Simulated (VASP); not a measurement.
## Zr2SiC: energy above the lowest point against volume scale, fitted and tested on a withheld row

System: Zr2SiC, 2 Zr, 1 Si and 1 C in the cell, space group R-3m. It takes the structure of COD entry 1539492, ZrC (space group 225 there), with some of its atoms replaced by other elements, volume scaled by an estimate. From the study “Zr2SiC with PBE + D4: from relaxation to properties”.

Method: PBE with D4; plane waves and PAW (Zr_sv, Si, C); invented cell (VASP 6.6.1). Settings shared by all rows: PAW datasets (Zr_sv, Si, C), PAW release PBE 64, 7×7×7 k-mesh, ENCUT 520 eV, ISMEAR -1, SIGMA 0.05 eV. Spin-orbit coupling is left out; it would split some degenerate bands. The k-sampling is coarse for a metal, so the Fermi level, pressures and the shape of the cell carry errors. All values are for a static lattice at zero temperature.

The table, with one value held back:

```
volume scale  energy above the lowest point (meV/atom)
        0.94                                     33.46
        0.96                                     14.43
        0.98                                      3.53
           1                                      0.00
        1.02                                         ?
        1.04                                     12.26
        1.06                                     26.84
```

What energy above the lowest point should the row at volume scale = 1.02 hold? Fit a suitable law to the other rows.

**Law.** Energy against volume follows the Birch–Murnaghan form, which is a polynomial in the Eulerian strain: third order, a cubic in t = (V/1)^(−2/3) − 1. In symbols, E = c0 + c1 t + c2 t² + c3 t³, with energy above the lowest point in meV/atom.

**Fit.** Least squares on 6 rows gives c0 = 3.0915e-4, c1 = 7.1436, c2 = 18686.7 and c3 = 261.454.

```
volume scale          t  computed     fit  computed − fit
        0.94   0.042113     33.46  33.461          -0.001
        0.96   0.027588     14.43  14.426           0.004
        0.98    0.01356      3.53   3.534          -0.004
           1          0      0.00   0.000           0.000
        1.04  -0.025808     12.26  12.258           0.002
        1.06  -0.038101     26.84  26.841          -0.001
```

The slope vanishes at t = -1.91e-4, so the minimum lies at V = 1 × (1 + t)^(−3/2) = 1.

Shape and fractional positions are held, so this modulus can lie above that of a cell free to relax.

**Prediction.** At volume scale = 1.02, t = -0.013115, so the law predicts 3.120 meV/atom. The computed value is 3.12 meV/atom, within one unit of its last digit of the prediction. The row lies between fitted rows, so this is an interpolation. The miss is of the size of the rounding of the printed values.

Wall times in the study that this comes from, which may hold more runs than are used here (VASP, SCF, PBE+D4, Zr2SiC, 4 atoms, k-mesh 7×7×7, cutoff 520 eV): 7 runs, 74 s to 1.7 min each, on 2 MPI ranks of Intel Xeon 6975P-C (Granite Rapids), shared host.

[Lines on the potential files, build, host, timing and source positions are cut from VASP's logs without a mark.]

[Logs are printed without paths, hosts, clocks, repeated set-up lines and the standing remarks that a program may print on its own settings, such as how far it seeks lower states.]

[Hosts, paths, dates, database ids (printed as entryN), source tags and the programs' standing remarks are cut or masked in the printed files.]

[A measured line is paired with the nearest computed mode of its activity, which favours agreement.]

[In band tables of VASP the shares of atoms and orbitals are scaled to a sum of 1 inside the atoms' spheres.]
